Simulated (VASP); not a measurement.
## MnPSe3: cell size against the level of theory

Aim: relax MnPSe3 with several functionals and dispersion schemes, and compare the cells. The levels: LDA, PBEsol, r2SCAN, r2SCAN + rVV10, AM05 and PBEsol + D3(BJ). The start is a computed cell from the Materials Project.

Calculated with VASP 6.6.1; LDA, spin-polarised from a ferromagnetic start; plane waves and PAW (Mn_pv, P, Se), in the first sound run; inputs show where later runs differ.

## Step 1: Starting point

Before any relaxation, the start is as follows. It takes space group R-3 (No. 148, trigonal). Conventional cell: a = 6.400 Å, b = 6.400 Å, c = 20.716 Å, α = 90.00°, β = 90.00°, γ = 120.00°. Nearest to Mn lie 6 Se at 2.73 to 2.74 Å. Nearest to P lie 3 Se at 2.19 Å and 1 P at 2.22 Å. Nearest to Se lie 1 P at 2.19 Å and 2 Mn at 2.73 to 2.74 Å. Farther neighbours and most contacts between anions are not listed.

As a file:

```cif
data_structure
_symmetry_space_group_name_H-M 'P 1'
_symmetry_Int_Tables_number 1
_cell_length_a 7.8318
_cell_length_b 7.8318
_cell_length_c 7.8318
_cell_angle_alpha 48.229
_cell_angle_beta 48.229
_cell_angle_gamma 48.229
_cell_volume 244.92
loop_
_atom_site_label
_atom_site_type_symbol
_atom_site_fract_x
_atom_site_fract_y
_atom_site_fract_z
_atom_site_occupancy
Mn1 Mn 0.83238 0.83238 0.83238 1
Mn2 Mn 0.16762 0.16762 0.16762 1
P3 P 0.55358 0.55358 0.55358 1
P4 P 0.44642 0.44642 0.44642 1
Se5 Se 0.41514 0.74941 0.08893 1
Se6 Se 0.08893 0.41514 0.74941 1
Se7 Se 0.74941 0.08893 0.41514 1
Se8 Se 0.58486 0.25059 0.91107 1
Se9 Se 0.91107 0.58486 0.25059 1
Se10 Se 0.25059 0.91107 0.58486 1
```

## Step 2: Relaxation with LDA

Properties are meant for the cell that this level of theory prefers, so cell and atoms are relaxed first (ISIF = 3) until forces and stress are small; EDIFFG sets the threshold. LDA, the lowest rung, knows the local density alone.

File INCAR:

```
SYSTEM = MnPSe3
PREC = Accurate
ENCUT = 520
EDIFF = 1E-06
NELM = 100
ISMEAR = -1
SIGMA = 0.05
LREAL = .FALSE.
ALGO = Normal
GGA = CA
NBANDS = 56
ISPIN = 2
MAGMOM = 4 4 0 0 0 0 0 0 0 0
LASPH = .TRUE.
LMAXMIX = 4
LORBIT = 11
LWAVE = .FALSE.
LCHARG = .FALSE.
KPAR = 8
IBRION = 2
NSW = 60
ISIF = 3
EDIFFG = -0.01
```

File POSCAR:

```
MnPSe3
1.0
    3.1997804373      1.8473940968      6.9054975756
   -3.1997804373      1.8473940968      6.9054975756
    0.0000000000     -3.6947881936      6.9054975756
Mn P Se
2 2 6
Direct
    0.8323828600      0.8323828600      0.8323828600
    0.1676171400      0.1676171400      0.1676171400
    0.5535793900      0.5535793900      0.5535793900
    0.4464206100      0.4464206100      0.4464206100
    0.4151439300      0.7494138000      0.0889330100
    0.0889330100      0.4151439300      0.7494138000
    0.7494138000      0.0889330100      0.4151439300
    0.5848560700      0.2505862000      0.9110669900
    0.9110669900      0.5848560700      0.2505862000
    0.2505862000      0.9110669900      0.5848560700
```

File KPOINTS:

```
Automatic mesh
0
Gamma
4 4 4
0 0 0
```

The projector-augmented-wave data sets are Mn_pv, P and Se (PBE family, release 64).

Launch:

```console
mpirun -np 8 vasp_std
```

The log of the run:

```text
[banner, memory and clock lines left out]
running    8 mpi-ranks, on    1 nodes
 distrk:  each k-point on    1 cores,    8 groups
 distr:  one band on    1 cores,    1 groups

 POSCAR found type information on POSCAR MnP Se
 POSCAR found :  3 types and      10 ions
|                                                                             |
|           W    W    AA    RRRRR   N    N  II  N    N   GGGG   !!!           |
|           W    W   A  A   R    R  NN   N  II  NN   N  G    G  !!!           |
|           W    W  A    A  R    R  N N  N  II  N N  N  G       !!!           |
|           W WW W  AAAAAA  RRRRR   N  N N  II  N  N N  G  GGG   !            |
|           WW  WW  A    A  R   R   N   NN  II  N   NN  G    G                |
|           W    W  A    A  R    R  N    N  II  N    N   GGGG   !!!           |
|                                                                             |
|     For optimal performance we recommend to set                             |
|       NCORE = 2 up to number-of-cores-per-socket                            |
|     NCORE specifies how many cores store one orbital (NPAR=cpu/NCORE).      |
|     This setting can greatly improve the performance of VASP for DFT.       |
|     The default, NCORE=1 might be grossly inefficient on modern             |
|     multi-core architectures or massively parallel machines. Do your        |
|     Unfortunately you need to use the default for GW and RPA                |
|     calculations (for HF NCORE is supported but not extensively tested      |
|     yet).                                                                   |
|                                                                             |

|                                                                             |
|               ----> ADVICE to this user running VASP <----                  |
|                                                                             |
|     You enforced a specific xc type in the INCAR file but a different       |
|     [... a line on the potential file left out ...]
|     I HOPE YOU KNOW WHAT YOU ARE DOING!                                     |
|                                                                             |

 LDA part: xc-table for (Slater(with rela. corr.)+CA(PZ))
 , standard interpolation
 POSCAR, INCAR and KPOINTS ok, starting setup
 FFT: planning ... GRIDC
 FFT: planning ... GRID_SOFT
 FFT: planning ... GRID
 WAVECAR not read
 entering main loop
       N       E                     dE             d eps       ncg     rms          rms(c)
DAV:   1     0.548024249454E+03    0.54802E+03   -0.33586E+04  3472   0.118E+03
DAV:   2    -0.835853001496E+01   -0.55638E+03   -0.52136E+03  3432   0.280E+02
DAV:   3    -0.592059282667E+02   -0.50847E+02   -0.49662E+02  3904   0.885E+01
DAV:   4    -0.604400737533E+02   -0.12341E+01   -0.12251E+01  3680   0.141E+01
DAV:   5    -0.604584532406E+02   -0.18379E-01   -0.18368E-01  3808   0.189E+00    0.180E+01
DAV:   6    -0.617402157027E+02   -0.12818E+01   -0.24306E+01  3696   0.345E+01    0.301E+01
DAV:   7    -0.575467002247E+02    0.41935E+01   -0.15110E+01  3512   0.350E+01    0.114E+01
DAV:   8    -0.578911266042E+02   -0.34443E+00   -0.17724E+00  3600   0.503E+00    0.641E+00
DAV:   9    -0.577078969558E+02    0.18323E+00   -0.45359E-01  3624   0.507E+00    0.216E+00
DAV:  10    -0.577230084990E+02   -0.15112E-01   -0.15743E-01  3800   0.149E+00    0.116E+00
DAV:  11    -0.577225430675E+02    0.46543E-03   -0.10359E-02  3640   0.504E-01    0.387E-01
DAV:  12    -0.577224040908E+02    0.13898E-03   -0.17047E-03  3608   0.162E-01    0.186E-01
DAV:  13    -0.577224856689E+02   -0.81578E-04   -0.32824E-04  3800   0.882E-02    0.719E-02
DAV:  14    -0.577224950206E+02   -0.93518E-05   -0.27400E-05  3848   0.222E-02    0.250E-02
DAV:  15    -0.577224957914E+02   -0.77077E-06   -0.29204E-06  3448   0.102E-02
   1 F= -.57722496E+02 E0= -.57701180E+02  d E =-.577225E+02  mag=     9.5096
 curvature:   0.00 expect dE= 0.000E+00 dE for cont linesearch  0.000E+00
 trial: gam= 0.00000 g(F)=  0.940E-01 g(S)=  0.374E+00 ort = 0.000E+00 (trialstep = 0.100E+01)
 search vector abs. value=  0.468E+00
 bond charge predicted
       N       E                     dE             d eps       ncg     rms          rms(c)
DAV:   1    -0.623079219965E+02   -0.45854E+01   -0.64304E+01  3408   0.535E+01    0.209E+01
DAV:   2    -0.633730143293E+02   -0.10651E+01   -0.28177E+01  3472   0.409E+01    0.297E+01
DAV:   3    -0.579221264485E+02    0.54509E+01   -0.21735E+01  3456   0.411E+01    0.113E+01
DAV:   4    -0.580489156525E+02   -0.12679E+00   -0.33801E+00  3456   0.696E+00    0.679E+00
DAV:   5    -0.580572255351E+02   -0.83099E-02   -0.29394E-01  3680   0.352E+00    0.397E+00
DAV:   6    -0.580475381805E+02    0.96874E-02   -0.79262E-02  4128   0.147E+00    0.204E+00
DAV:   7    -0.580250443462E+02    0.22494E-01   -0.29971E-02  3864   0.143E+00    0.821E-01
DAV:   8    -0.580218384931E+02    0.32059E-02   -0.11879E-02  3896   0.550E-01    0.378E-01
DAV:   9    -0.580221622113E+02   -0.32372E-03   -0.14429E-03  3664   0.179E-01    0.889E-02
DAV:  10    -0.580221978923E+02   -0.35681E-04   -0.11863E-04  3744   0.504E-02    0.549E-02
DAV:  11    -0.580221955378E+02    0.23545E-05   -0.22642E-05  3640   0.252E-02    0.221E-02
DAV:  12    -0.580221959671E+02   -0.42929E-06   -0.64599E-06  3648   0.995E-03
   2 F= -.58022196E+02 E0= -.58001521E+02  d E =-.299700E+00  mag=     8.8762
[... from here on, the cycles between the ionic steps are left out ...]
   3 F= -.58029122E+02 E0= -.58008011E+02  d E =-.306626E+00  mag=     8.8576
   4 F= -.58220632E+02 E0= -.58185960E+02  d E =-.191510E+00  mag=     8.3947
   5 F= -.58380105E+02 E0= -.58348604E+02  d E =-.350984E+00  mag=     6.3929
   6 F= -.58696375E+02 E0= -.58673826E+02  d E =-.667253E+00  mag=     3.8346
   7 F= -.57850015E+02 E0= -.57810474E+02  d E =0.179106E+00  mag=     2.7938
   8 F= -.58735902E+02 E0= -.58708376E+02  d E =-.706781E+00  mag=     3.5045
   9 F= -.58846227E+02 E0= -.58812594E+02  d E =-.110324E+00  mag=     3.1428
  10 F= -.58853597E+02 E0= -.58820964E+02  d E =-.117694E+00  mag=     3.2035
  11 F= -.58904711E+02 E0= -.58873835E+02  d E =-.511144E-01  mag=     3.3928
  12 F= -.58912406E+02 E0= -.58882421E+02  d E =-.588090E-01  mag=     3.4874
  13 F= -.58939438E+02 E0= -.58908908E+02  d E =-.270327E-01  mag=     3.4461
  14 F= -.58951785E+02 E0= -.58920486E+02  d E =-.393791E-01  mag=     3.4004
  15 F= -.58952229E+02 E0= -.58920748E+02  d E =-.398234E-01  mag=     3.3901
  16 F= -.58958372E+02 E0= -.58926647E+02  d E =-.614249E-02  mag=     3.3953
  17 F= -.58961209E+02 E0= -.58929160E+02  d E =-.897997E-02  mag=     3.4006
  18 F= -.58965932E+02 E0= -.58933881E+02  d E =-.472266E-02  mag=     3.3868
  19 F= -.58977516E+02 E0= -.58945407E+02  d E =-.163074E-01  mag=     3.3363
  20 F= -.58987048E+02 E0= -.58954953E+02  d E =-.258392E-01  mag=     3.1996
  21 F= -.58992686E+02 E0= -.58960966E+02  d E =-.563826E-02  mag=     3.2262
  22 F= -.58993875E+02 E0= -.58962365E+02  d E =-.682674E-02  mag=     3.2426
  23 F= -.58995529E+02 E0= -.58963742E+02  d E =-.165433E-02  mag=     3.2337
  24 F= -.58997802E+02 E0= -.58965121E+02  d E =-.392687E-02  mag=     3.2099
  25 F= -.58997808E+02 E0= -.58965065E+02  d E =-.393303E-02  mag=     3.2083
 curvature:  -1.41 expect dE=-0.453E-03 dE for cont linesearch -0.105E-06
 trial: gam= 0.13158 g(F)=  0.510E-04 g(S)=  0.271E-03 ort =-0.158E-04 (trialstep = 0.101E+01)
 search vector abs. value=  0.376E-03
 bond charge predicted
       N       E                     dE             d eps       ncg     rms          rms(c)
DAV:   1    -0.590018826822E+02   -0.40737E-02   -0.46123E-02  3480   0.181E+00    0.804E-01
DAV:   2    -0.590626624303E+02   -0.60780E-01   -0.24475E-01  3640   0.299E+00    0.323E+00
DAV:   3    -0.589978176432E+02    0.64845E-01   -0.14963E-01  3552   0.240E+00    0.110E-01
DAV:   4    -0.589979543783E+02   -0.13674E-03   -0.44211E-03  3480   0.195E-01    0.118E-01
DAV:   5    -0.589978882910E+02    0.66087E-04   -0.28311E-04  3520   0.103E-01    0.280E-02
DAV:   6    -0.589978870592E+02    0.12318E-05   -0.11370E-05  3672   0.143E-02    0.151E-02
DAV:   7    -0.589978860359E+02    0.10232E-05   -0.24681E-06  2920   0.801E-03    0.506E-03
DAV:   8    -0.589978860860E+02   -0.50092E-07   -0.50233E-07  2032   0.350E-03
  26 F= -.58997886E+02 E0= -.58965080E+02  d E =-.781141E-04  mag=     3.2241
 trial-energy change:   -0.000078  1 .order   -0.000078   -0.000324    0.000168
 step:   0.6674(harm=  0.6674)  dis= 0.00060  next Energy=   -58.997915 (dE=-0.107E-03)
 reached required accuracy - stopping structural energy minimisation
```

It took 20 min on 8 MPI ranks of Intel Xeon 6975P-C (Granite Rapids), shared host; peak memory 5.6 GiB; 2.6 h of CPU time.

The logs omit lines about the potential files and the build; timing stands in the text.

OUTCAR, selected parts (step 2):

```text
ion  position               nearest neighbor table
   1  0.832  0.832  0.832-   5 2.73   7 2.73   6 2.73   9 2.74  10 2.74   8 2.74
   2  0.168  0.168  0.168-   8 2.73  10 2.73   9 2.73   6 2.74   7 2.74   5 2.74
   3  0.554  0.554  0.554-   9 2.19   8 2.19  10 2.19   4 2.22
   4  0.446  0.446  0.446-   6 2.19   5 2.19   7 2.19   3 2.22
   5  0.415  0.749  0.089-   4 2.19   1 2.73   2 2.74
   6  0.089  0.415  0.749-   4 2.19   1 2.73   2 2.74
   7  0.749  0.089  0.415-   4 2.19   1 2.73   2 2.74
   8  0.585  0.251  0.911-   3 2.19   2 2.73   1 2.74
   9  0.911  0.585  0.251-   3 2.19   2 2.73   1 2.74
  10  0.251  0.911  0.585-   3 2.19   2 2.73   1 2.74

  LATTYP: Found a trigonal (rhomboedric) cell.
 ALAT       =     7.8318169388
 COS(alpha) =     0.6661546757

 Subroutine GETGRP returns: Found  6 space group operations
 (whereof  6 operations were pure point group operations)

The static configuration has the point symmetry S_6 .

 Found     14 irreducible k-points:

   k-points           NKPTS =     14   k-points in BZ     NKDIM =     14   number of bands    NBANDS=     56

   dimension x,y,z NGX =    60 NGY =   60 NGZ =   60
   dimension x,y,z NGXF=   120 NGYF=  120 NGZF=  120

   ENCUT  =  520.0 eV  38.22 Ry    6.18 a.u.  14.56 14.56 14.56*2*pi/ulx,y,z

   NELECT =      72.0000    total number of electrons

 k-points in reciprocal lattice and weights: Automatic mesh
   0.00000000  0.00000000  0.00000000       0.016
   0.25000000  0.00000000 -0.00000000       0.094
   0.50000000  0.00000000 -0.00000000       0.047
   0.25000000  0.25000000 -0.00000000       0.094
   0.50000000  0.25000000 -0.00000000       0.094
   0.50000000 -0.00000000 -0.25000000       0.094
  -0.25000000  0.25000000  0.00000000       0.094
   0.50000000  0.50000000 -0.00000000       0.047
   0.25000000  0.25000000  0.25000000       0.031
[...]
-0.25000000  0.50000000  0.25000000       0.094
   0.50000000  0.50000000  0.50000000       0.016

 average (electrostatic) potential at core
       1 -68.1291       2 -68.1291       3 -83.9026       4 -83.9026       5 -52.7932
       6 -52.7932       7 -52.7932       8 -52.7932       9 -52.7932      10 -52.7932

 E-fermi :   5.9671

 spin component 1
 k-point     1 :       0.0000    0.0000    0.0000
  band No.  band energies     occupation
    ...
     33       4.6249      1.00000
     34       4.6671      1.00000
     35       4.8604      1.00000
     36       4.8604      1.00000
     37       5.5292      0.99984
     38       6.3155      0.00094
     39       6.4085      0.00015
     40       6.9445      0.00000
     41       6.9445      0.00000
     42       7.4606      0.00000
    ...

 k-point     2 :       0.2500    0.0000   -0.0000
  band No.  band energies     occupation
    ...
     33       4.6090      1.00000
     34       4.8459      1.00000
     35       4.8870      1.00000
     36       4.9376      1.00000
     37       5.4050      0.99999
     38       6.1256      0.04031
     39       6.7692      0.00000
     40       7.0109      0.00000
     41       7.0526      0.00000
     42       7.3987      0.00000
    ...

 k-point     3 :       0.5000    0.0000   -0.0000
  band No.  band energies     occupation
    ...
     34       4.7948      1.00000
     35       4.8104      1.00000
     36       4.9770      1.00000
     37       5.3512      1.00000
     38       5.8965      0.80410
     39       6.5052      0.00002
     40       6.7889      0.00000
     41       7.1719      0.00000
     42       7.4077      0.00000
     43       7.6296      0.00000
    ...

 k-point     4 :       0.2500    0.2500   -0.0000
  band No.  band energies     occupation
    ...
     33       4.6596      1.00000
     34       4.7548      1.00000
     35       4.7847      1.00000
     36       4.9292      1.00000
     37       5.3287      1.00000
     38       5.9757      0.45723
     39       6.7804      0.00000
     40       6.9327      0.00000
     41       7.1199      0.00000
     42       7.2006      0.00000
    ...

 k-point     5 :       0.5000    0.2500   -0.0000
  band No.  band energies     occupation
    ...
     34       4.7626      1.00000
     35       4.8096      1.00000
     36       4.9053      1.00000
     37       5.2157      1.00000
     38       5.7089      0.99431
     39       6.6208      0.00000
     40       6.8106      0.00000
     41       7.0949      0.00000
     42       7.1712      0.00000
     43       7.5809      0.00000
    ...

 k-point     6 :       0.5000   -0.0000   -0.2500
  band No.  band energies     occupation
    ...
     34       4.6944      1.00000
     35       4.8167      1.00000
     36       4.8486      1.00000
     37       4.9679      1.00000
     38       5.9572      0.54929
     39       6.4228      0.00011
     40       6.9155      0.00000
     41       7.1400      0.00000
     42       7.2639      0.00000
     43       7.4882      0.00000
    ...

  Total       -0.0919592     -0.0919592     -0.0849285     -0.0000001     -0.0000000      0.0000000
  in kB       -0.7783365     -0.7783365     -0.7188289     -0.0000006     -0.0000000      0.0000000
  external PRESSURE =      -0.7585006 kB  Pullay stress =       0.0000000 kB

  energy-cutoff  :      520.00
  volume of cell :      189.29
      direct lattice vectors                 reciprocal lattice vectors
     3.080695402  1.778640319  5.757714405     0.162301018  0.093704536  0.057893343
    -3.080695401  1.778640320  5.757714405    -0.162301018  0.093704537  0.057893343
    -0.000000001 -3.557280639  5.757714405    -0.000000000 -0.187409073  0.057893343

 POSITION                                       TOTAL-FORCE (eV/Angst)
 -----------------------------------------------------------------------------------
     -0.00000      0.00000     14.45459        -0.000000      0.000000      0.009902
     -0.00000      0.00000      2.81855         0.000000     -0.000000     -0.009902
     -0.00000      0.00000      9.74118         0.000000      0.000000     -0.002135
     -0.00000      0.00000      7.53196         0.000000      0.000000      0.002135
     -1.12984      2.00758      7.21109        -0.003461     -0.004358      0.008160
     -1.17369     -1.98226      7.21109         0.005505     -0.000818      0.008160
      2.30354     -0.02531      7.21109        -0.002044      0.005176      0.008160
      1.12984     -2.00758     10.06205         0.003461      0.004358     -0.008160
      1.17369      1.98226     10.06205        -0.005505      0.000818     -0.008160
     -2.30354      0.02531     10.06205         0.002044     -0.005176     -0.008160
 -----------------------------------------------------------------------------------
    total drift:                               -0.000000     -0.000000      0.000000

  FREE ENERGIE OF THE ION-ELECTRON SYSTEM (eV)
  ---------------------------------------------------
  free  energy   TOTEN  =       -58.9978860860 eV

  energy  without entropy=      -58.9322739133  energy(sigma->0) =      -58.96508000

 reached required accuracy - stopping structural energy minimisation

 total charge
# of ion       s       p       d       tot
------------------------------------------
    1        0.309   6.325   5.234  11.868
    2        0.309   6.325   5.234  11.868
    3        1.073   1.340   0.000   2.413
    4        1.073   1.340   0.000   2.413
    5        1.493   2.271   0.070   3.835
    6        1.493   2.271   0.070   3.835
    7        1.493   2.271   0.070   3.835
    8        1.493   2.271   0.070   3.835
    9        1.493   2.271   0.070   3.835
   10        1.493   2.271   0.070   3.835
--------------------------------------------------
tot         11.725  28.957  10.887  51.570

 magnetization (x)
# of ion       s       p       d       tot
------------------------------------------
    1        0.011   0.020   1.604   1.635
    2        0.011   0.020   1.604   1.635
    3       -0.001  -0.004   0.000  -0.005
    4       -0.001  -0.004   0.000  -0.005
    5        0.002  -0.020   0.001  -0.018
    6        0.002  -0.020   0.001  -0.018
    7        0.002  -0.020   0.001  -0.018
    8        0.002  -0.020   0.001  -0.018
    9        0.002  -0.020   0.001  -0.018
   10        0.002  -0.020   0.001  -0.018
--------------------------------------------------
tot          0.031  -0.089   3.212   3.154

[... 6 further parts left out ...]
```

The magnetic state follows from one typed start and may not be the lowest. Experiment finds antiferromagnetic order in this phase (below 70 K, arxiv:2406.05319), so this ferromagnetic run describes another state. The k-mesh is coarse for a metal. The bonds form layers, held to each other by dispersion, which LDA lacks; its overbinding stands in for it by accident. The PAW data sets were made with PBE, though LDA sets exist; this is a small mismatch. After so large a change of volume the plane waves of the start cell no longer fit, so the final stress carries a basis-set error. The run keeps the 6 symmetry operations of its start, so it cannot find a distortion of lower symmetry.

(Continued in part 2 of 4.)

[Lines on the potential files, build, host, timing and source positions are cut from VASP's logs without a mark.]

[Logs are printed without paths, hosts, clocks, repeated set-up lines and the standing remarks that a program may print on its own settings, such as how far it seeks lower states.]

[Hosts, paths, dates, database ids (printed as entryN), source tags and the programs' standing remarks are cut or masked in the printed files.]

[A measured line is paired with the nearest computed mode of its activity, which favours agreement.]

[In band tables of VASP the shares of atoms and orbitals are scaled to a sum of 1 inside the atoms' spheres.]
